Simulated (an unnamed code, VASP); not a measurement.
## Al37Ga12N48 (start site: Al_i (6-fold void)) in two plane-wave programs

Wanted: the spread between two codes on one cell, functional and k mesh. The cell is taken from a series of runs on this material, whose earlier steps may have relaxed, scaled, displaced or heated it; both programs get it as it stands.

Program: the unnamed code. Level of theory: plane waves, with VASP 6.6.1 beside it; PBEsol. Results are calculated unless marked as measured.

## 1. Starting point

The cell holds 97 atoms: 37 Al, 12 Ga and 48 N. Cell: a = 10.087 Å, b = 9.390 Å, c = 10.836 Å, α = 90.0°, β = 90.0°, γ = 90.0°. It derives from Al3GaN4 (Al3GaN4 (Pm)). Nearest the centre at fractional (0.404, 0.167, 0.250): Al37 at 0.55 Å, N52 at 1.97 Å, N61 at 1.97 Å, Al27 at 2.13 Å, Al20 at 2.15 Å, Al21 at 2.24 Å, N82 at 2.38 Å, N53 at 2.40 Å.

## 2. The unnamed code: single point, PBEsol

The unnamed code runs on its default PAW (the set named soft_2) files.

With cell and atoms fixed, the geometry can't cause a difference; cores, projectors, grids and the points listed under the comparison can.

File input.yaml:

```yaml
crystal:
  checkpoint: "../qp1.relax.run"
  host: checkpoint
basis:
  ecutwfc: 420
  xc_grid: 2
hamiltonian:
  xc: pbesol
kpoints:
  mp_grid: { grid: [2, 2, 2], shift: [0.5, 0.5, 0.5] }
scf:
  occupations: { method: fermi_dirac, width: 0.01 }
  max_iter: 60
output:
  forces: true
  eigenvalues: true
  charged_corrections: { defect_position: [0.404496, 0.166667, 0.25014] }
checkpoint:
  read: "../qp1.relax.run"
  write: "../qp1.point_neutral.run"
  compress: false
  write_wavefunctions: false
  write_every: 100000
magnetization:
  spin_polarized: true
  initial_magnetization: 1
  spin_locking: { lock_magnetization: hard }
```

The run is started by

```bash
dft run input.yaml --threads 4 --pin off --max-ram 14131MiB --backend cpu --events-out ev --progress --plain --runs-dir out
```

Numbers of over 12 decimals in the logs are rounded to 6 here.

The program printed:

```text
checkpoint.read: neither the saved density nor the saved orbitals are used: the state is of another total charge, and does not settle where this run's electrons and spins go. The run starts from its atoms. Which states do: the manual's quickstart, A charge series.
crystal.checkpoint: the structure is that of <dir>, a `relax` run, at its step 18: its result, under pbesol at a charge of 1 e; 97 atoms read, 0 with a starting moment; this deck's charge is 0 e; no density is read with it (checkpoint.read); crystal.structure_sha256 for this input is
Engine: dft, aarch64-unknown-linux-gnu
Pseudopotentials: kind: paw
Pseudopotential: Al, paw, valence charge 3, recommended cutoff 420 eV (normal), Al.paw
Pseudopotential: Ga, paw, valence charge 13, recommended cutoff 420 eV (normal), Ga.paw
Pseudopotential: N, paw, valence charge 5, recommended cutoff 420 eV (normal), N.paw
Functional definition: PBEsol
  exchange = pbesol_x
  correlation = pbesol_c
Crystal: 97 atoms, lattice volume = 1026.364 Å³
Basis set: ecut = 420 eV, 20007 PW (Γ), exchange–correlation on 144×128×150 points (8 copies of the dense FFT grid, shifted against one another)
Bands: 351, of which v1, the nominal top of the filled ones, is band 254 counted from 1 (253 counted from 0)
Symmetry: 1 space group operations
Space group: P1 (ITA 1), of the structure as read, at distance tolerance 1.0e-4 Å
Magnetic group: BNS 1.1 (UNI 1), of the structure as read, at distance tolerance 1.0e-4 Å
k-points: 4 of 8 (time reversal used)
Non-local potential: Al, projectors of the file, l = 0: 2, l = 1: 2, l = 2: 1
Non-local potential: Ga, projectors of the file, l = 0: 2, l = 1: 2, l = 2: 3, l = 3: 1
Non-local potential: N, projectors of the file, l = 0: 2, l = 1: 2, l = 2: 1
PAW form: soft (Blöchl's): semilocal exchange-correlation on the pseudo side does not see the compensation charge
PAW frozen core: Al, regenerated for the run's functional, and the local potential with it (the file was generated under x = pbe(κ = 0.804, μ = 0.219515), c = pbe(β = 0.066725))
PAW frozen core: Ga, regenerated for the run's functional, and the local potential with it (the file was generated under x = pbe(κ = 0.804, μ = 0.219515), c = pbe(β = 0.066725))
PAW frozen core: N, regenerated for the run's functional, and the local potential with it (the file was generated under x = pbe(κ = 0.804, μ = 0.219515), c = pbe(β = 0.066725))
PAW one-centre angular grid: Al, 110 points (default); XC on 64 Gauss nodes
PAW one-centre angular grid: Ga, 590 points (default); XC on 64 Gauss nodes
PAW one-centre angular grid: N, 110 points (default); XC on 64 Gauss nodes
Initial density: superposition of atomic densities (chi_scale 0.1, normalization cell, long waves kept (reshape's long-wave potential 0.19 eV rms))
Starting moments: Σ|m| = 1 μB on 97 of 97 sites
Initial wavefunctions: pseudopotential atomic-orbital guess
Functional: x = pbesol(κ = 0.804, μ = 0.123457), c = pbesol(β = 0.046)
SCF iter   1: F=—  HF=-82658.043083 eV  |F-HF|=—  |Δ(HF+E_count)|=         —  Δρ=6.16e-2 (↑6.11e-2 ↓6.16e-2)  dr2=1.73e2  dr2_m=1.04e-2  M=1.000 μB ∫|m|=1.020 μB  β_m=0.30  ethr=3.10e-3  ⟨swp⟩=5.0  Hψ=10520  notcnv=0  defer=496
preconditioner: auto → Resta (q_TF=auto, 2.426 Å⁻¹)  ε∞=3.8  [insulator: Δε(μ)=0.296 eV  Ē_g=15.722 eV  σ=0.010 eV  W_gap=1.00  n_scr=252 (ndim 8)  ℏωp=26.1 eV  f_vac=0.000  D(μ)=0.00/eV (n_scr^D=0)  ε∞_Penn≈3.8]
spin=Collinear: Resta preconditioning applied to the charge; magnetization (m = ρ↑ − ρ↓) channel mixes plain (no charge-response kernel on spin).
SCF iter   2: F=—  HF=-82618.621669 eV  |F-HF|=—  |Δ(HF+E_count)|=    3.94e1  Δρ=3.25e-2 (↑3.20e-2 ↓3.25e-2)  dr2=4.65e1  dr2_m=4.81e-3  M=1.000 μB ∫|m|=1.019 μB  β_m=0.44  ethr=3.10e-3  ⟨swp⟩=2.0  Hψ=5279  notcnv=0  defer=729
SCF iter   3: F=—  HF=-82604.777269 eV  |F-HF|=—  |Δ(HF+E_count)|=    1.38e1  Δρ=1.25e-2 (↑1.23e-2 ↓1.25e-2)  dr2=3.98e0  dr2_m=7.81e-4  M=1.000 μB ∫|m|=1.025 μB  β_m=0.68  ethr=3.10e-3  ⟨swp⟩=4.1  Hψ=4212  notcnv=0  defer=729
SCF iter   4: F=—  HF=-82603.750411 eV  |F-HF|=—  |Δ(HF+E_count)|=    1.03e0  Δρ=1.58e-3 (↑1.57e-3 ↓1.58e-3)  dr2=7.10e-2  dr2_m=3.31e-5  M=1.000 μB ∫|m|=1.036 μB  β_m=0.80  ethr=7.85e-4  ⟨swp⟩=3.4  Hψ=5199  notcnv=0  defer=737
SCF iter   5: F=—  HF=-82603.769922 eV  |F-HF|=—  |Δ(HF+E_count)|=   1.95e-2  Δρ=8.33e-4 (↑8.33e-4 ↓8.32e-4)  dr2=2.12e-2  dr2_m=6.32e-6  M=1.000 μB ∫|m|=1.037 μB  β_m=0.74  ethr=1.40e-5  ⟨swp⟩=3.5  Hψ=4172  notcnv=0  defer=737
SCF iter   6: F=—  HF=-82603.765365 eV  |F-HF|=—  |Δ(HF+E_count)|=   4.56e-3  Δρ=1.96e-4 (↑1.95e-4 ↓1.96e-4)  dr2=1.39e-3  dr2_m=5.60e-7  M=1.000 μB ∫|m|=1.038 μB  β_m=0.71  ethr=4.18e-6  ⟨swp⟩=2.8  Hψ=4148  notcnv=0  defer=737
[...]
k-point 2 ↑: bands = [... 250 lower, 7.6618, 7.7069, 10.3316, 11.9858, 12.1909, 12.5000, 12.7083, 12.8333, ... 93 higher]
  k-point 3 ↓: bands = [... 250 lower, 7.6812, 7.7063, 10.3617, 12.0141, 12.3444, 12.4748, 12.7704, 12.8545, ... 93 higher]
```

Elapsed: 4.9 min, on 4 threads of Arm Neoverse V1, shared host; peak memory 6.8 GiB.

## 3. VASP: single point, PBEsol

The same cell, functional, mesh and smearing now go to VASP, with its own data sets.

Lines of VASP's logs that name or quote its potential files are left out.

File INCAR:

```
SYSTEM = Al37Ga12N48
PREC = Accurate
ENCUT = 520
EDIFF = 1E-06
NELM = 200
ISMEAR = -1
SIGMA = 0.01
LREAL = Auto
ALGO = Normal
GGA = PS
NBANDS = 328
ISPIN = 2
MAGMOM = 0 0 0 0 0 0 0 0 0 0 0 0 0 0 0 0 0 0 0 0 0 0 0 0 0 0 0 0 0 0 0 0 0 0 0 0 0 0.01 0 0.01 0 0 0 0 0 0 0 0 0 0.01 0.01 0.02 0.01 0.01 0 0.02 0.01 0.01 0 0.02 0.01 0.01 0 0.01 0.01 0.01 0 0.02 0.01 0.01 0.01 0.01 0.01 0 0 0.01 0.01 0 0.01 0 0.01 0 0.01 0.01 0.01 0 0.01 0.01 0.01 0 0.01 0.01 0.01 0 0 0.01 0.01
LORBIT = 11
LWAVE = .FALSE.
LCHARG = .FALSE.
ISIF = 2
ISYM = 0
NUPDOWN = 1
LASPH = .TRUE.
GGA_COMPAT = .FALSE.
KPAR = 4
```

File POSCAR:

```
Al37Ga12N48
1.0
   10.0869203595      0.0000000000      0.0002527838
    0.0000000000      9.3901567821      0.0000000000
   -0.0064481587      0.0000000000     10.8360190400
Al Ga N
37 12 48
Direct
    0.2200137150      0.1728319720      0.0622405537
    0.9961026621      0.1690075281      0.4219262724
    0.0121086097      0.9997380735      0.1650011533
    0.2519218489      0.1652900363      0.5821726815
[... 2 atom lines left out ...]
    0.2518765819      0.5000819716      0.0844271250
[... 1 atom line left out ...]
    0.9962137630      0.3394649045      0.1659441016
[... 3 atom lines left out ...]
    0.2416169189      0.8337870377      0.0841833354
[... 5 atom lines left out ...]
    0.7699018251      0.1717842187      0.0772012475
    0.5163337163      0.1616227087      0.4186197706
    0.5528076532      0.0137480664      0.1715552510
[... 1 atom line left out ...]
    0.5042669339      0.1684095913      0.9161293621
[... 2 atom lines left out ...]
    0.5023471364      0.4995215885      0.4182512545
    0.5152571679      0.3312195581      0.1624060688
[... 2 atom lines left out ...]
    0.5012801424      0.3342546300      0.6650522938
[... 1 atom line left out ...]
    0.5057724616      0.8315307926      0.4198760285
    0.5014787313      0.6718262352      0.1667181580
[... 1 atom line left out ...]
    0.5014290048      0.8361521713      0.9210856817
[... 1 atom line left out ...]
    0.3607551020      0.1359409571      0.2363988405
    0.2208236297      0.9787142464      0.3513354276
[... 1 atom line left out ...]
    0.2402931623      0.3432650286      0.3394027475
[... 3 atom lines left out ...]
    0.7685897815      0.9954777990      0.3398589779
[... 1 atom line left out ...]
    0.7512255021      0.3343788901      0.3342271000
[... 3 atom lines left out ...]
    0.0361549314      0.9959480389      0.3428894535
    0.0390437873      0.1757499273      0.0746165067
    0.3126334572      0.1604515897      0.4103598110
    0.2378399026      0.0101711169      0.1688503587
[... 2 atom lines left out ...]
    0.3132098550      0.1670563575      0.9169043435
    0.3124871422      0.9990751722      0.6608495741
    0.0522870037      0.3330514175      0.3337132671
[... 1 atom line left out ...]
    0.3139707556      0.5004370966      0.4217480178
    0.3089688924      0.3208054173      0.1640949567
[... 2 atom lines left out ...]
    0.3129559337      0.4982148049      0.9215858282
    0.3127701319      0.3321074106      0.6593023081
[... 2 atom lines left out ...]
    0.3149227585      0.8285074587      0.4232807756
    0.3118098334      0.6688300910      0.1634077125
[... 2 atom lines left out ...]
    0.3127785259      0.8354980879      0.9238483850
[... 1 atom line left out ...]
    0.5788192228      0.9917502589      0.3456446297
    0.5858387731      0.1774346434      0.0704255364
    0.8119143255      0.1703080390      0.4234384297
    0.8140476924      0.0014062411      0.1640703744
[... 1 atom line left out ...]
    0.5616297075      0.1663764134      0.5861253027
[... 2 atom lines left out ...]
    0.5574963334      0.3338535896      0.3342084739
    0.5597085865      0.5037881441      0.0843223763
[... 1 atom line left out ...]
    0.8113302307      0.3392881032      0.1654058753
[... 5 atom lines left out ...]
    0.5662569698      0.8379867756      0.0861767730
[... 5 atom lines left out ...]
    0.8119652192      0.6650099913      0.6655770886
```

File KPOINTS:

```
Points of the shifted mesh
8
Reciprocal
 0.2500000000  0.2500000000  0.2500000000 1
 0.2500000000  0.2500000000  0.7500000000 1
 0.2500000000  0.7500000000  0.2500000000 1
 0.2500000000  0.7500000000  0.7500000000 1
 0.7500000000  0.2500000000  0.2500000000 1
 0.7500000000  0.2500000000  0.7500000000 1
 0.7500000000  0.7500000000  0.2500000000 1
 0.7500000000  0.7500000000  0.7500000000 1
```

Potentials, in the order of the species: Al, Ga_d and N (PBE family, release 64).

The run is started by

```bash
mpirun -np 8 vasp_std
```

The program printed:

```text
[banner, memory and clock lines left out]
running    8 mpi-ranks, on    1 nodes
[...]
|                                                                             |
|           W    W    AA    RRRRR   N    N  II  N    N   GGGG   !!!           |
|           W    W   A  A   R    R  NN   N  II  NN   N  G    G  !!!           |
|           W    W  A    A  R    R  N N  N  II  N N  N  G       !!!           |
|           W WW W  AAAAAA  RRRRR   N  N N  II  N  N N  G  GGG   !            |
|           WW  WW  A    A  R   R   N   NN  II  N   NN  G    G                |
|           W    W  A    A  R    R  N    N  II  N    N   GGGG   !!!           |
|                                                                             |
|     For optimal performance we recommend to set                             |
|       NCORE = 2 up to number-of-cores-per-socket                            |
|     NCORE specifies how many cores store one orbital (NPAR=cpu/NCORE).      |
|     This setting can greatly improve the performance of VASP for DFT.       |
[...]
|                                                                             |
|     You enforced a specific xc type in the INCAR file but a different       |
|     [... a line on the potential file left out ...]
|     I HOPE YOU KNOW WHAT YOU ARE DOING!                                     |
|                                                                             |

 LDA part: xc-table for (Slater+PW92), standard interpolation
 POSCAR, INCAR and KPOINTS ok, starting setup
[...]
entering main loop
       N       E                     dE             d eps       ncg     rms          rms(c)
DAV:   1     0.717174796781E+04    0.71717E+04   -0.18354E+05 10496   0.195E+03
DAV:   2     0.132632109436E+04   -0.58454E+04   -0.54416E+04 10728   0.572E+02
DAV:   3    -0.583285076043E+03   -0.19096E+04   -0.17605E+04 14824   0.244E+02
DAV:   4    -0.808442955256E+03   -0.22516E+03   -0.22167E+03 14816   0.899E+01
[...]
DAV:  16    -0.715838043956E+03   -0.35584E-06   -0.42506E-05 17872   0.503E-02    0.116E-02
DAV:  17    -0.715838046940E+03   -0.29841E-05   -0.33861E-05 12560   0.242E-02    0.520E-03
DAV:  18    -0.715838047046E+03   -0.10546E-06   -0.48902E-06  8728   0.152E-02
   1 F= -.71583805E+03 E0= -.71583804E+03  d E =-.837959E-05  mag=     1.0000
```

From OUTCAR (step 3):

```text
  FREE ENERGIE OF THE ION-ELECTRON SYSTEM (eV)
  ---------------------------------------------------
  free  energy   TOTEN  =      -715.8380470457 eV

  energy  without entropy=     -715.8380386661  energy(sigma->0) =     -715.83804286

 magnetization (x)
# of ion       s       p       d       tot
------------------------------------------
    1        0.003   0.001   0.000   0.004
    2        0.000   0.000   0.000   0.001
    3        0.001   0.001   0.000   0.001
    4        0.001   0.000   0.000   0.001
    5        0.000   0.000   0.000   0.000
    6        0.001   0.000   0.000   0.001
    7        0.002   0.000   0.000   0.002
    8        0.001   0.000   0.000   0.001
    9        0.001   0.000   0.000   0.001
   10        0.001   0.000   0.000   0.001
   11        0.001   0.000   0.000   0.001
   12        0.001   0.000   0.000   0.001
   13        0.002   0.000   0.000   0.002
[...]
--------------------------------------------------
tot          0.366   0.166   0.002   0.534
```

The run ends at a pressure of 4.22 GPa, with forces up to 0.28 eV/Å.

## 4. Comparison

Known differences besides the potentials themselves: VASP starts from the moments at which the unnamed code ended; the cutoff is 420 eV in the unnamed code and 520 eV in VASP (PREC = Accurate, projectors in real space); the unnamed code makes its cores anew for this functional, VASP keeps those of its PBE data sets. Total energies have different zeros and are not compared.

The two programs side by side:

```tsv
quantity	unnamed code	VASP	difference
total moment, fixed by the input (μB)	1.00	1.00	0.00
```

Forces on 10 of the 97 atoms, those with the largest forces and the largest differences (eV/Å; atoms numbered as in POSCAR):

```tsv
atom	unnamed code x, y, z	VASP x, y, z
Al4	0.059, -0.062, -0.186	0.064, -0.061, -0.198
Al21	-0.118, 0.046, 0.016	-0.101, 0.033, 0.011
N50	-0.296, 0.003, -0.063	-0.274, 0.003, -0.065
N52	0.147, 0.029, 0.119	0.153, 0.032, 0.132
N58	-0.242, 0.017, 0.005	-0.227, 0.016, 0.004
N60	0.081, 0.102, 0.147	0.069, 0.095, 0.131
N61	0.056, 0.023, -0.179	0.057, 0.032, -0.191
N68	0.170, -0.187, 0.095	0.161, -0.179, 0.081
N80	0.012, -0.007, 0.022	-0.007, -0.009, 0.007
N92	-0.009, -0.027, 0.074	-0.025, -0.029, 0.057
```

The forces differ by 6.3 meV/Å r.m.s., which is 10.4 % of the r.m.s. force of 0.060 eV/Å (both taken over all components).

## 5. What came out

```json
{"r.m.s. force difference (single point, PBEsol)": "6.3 meV/Å"}
```

What this shows: The r.m.s. force difference is 6.3 meV/Å (single point, PBEsol), within the 12 meV/Å picked in this series as the mark of a large difference. Such differences can come from data sets, numerical settings and the points named under the comparisons, not from the functional's error against experiment.

[Lines on the potential files, build, host, timing and source positions are cut from VASP's logs without a mark.]

[Logs are printed without paths, hosts, clocks, repeated set-up lines and the standing remarks that a program may print on its own settings, such as how far it seeks lower states.]

[Hosts, paths, dates, database ids (printed as entryN), source tags and the programs' standing remarks are cut or masked in the printed files.]

[VASP runs that did not converge can be left out without a line of their own.]
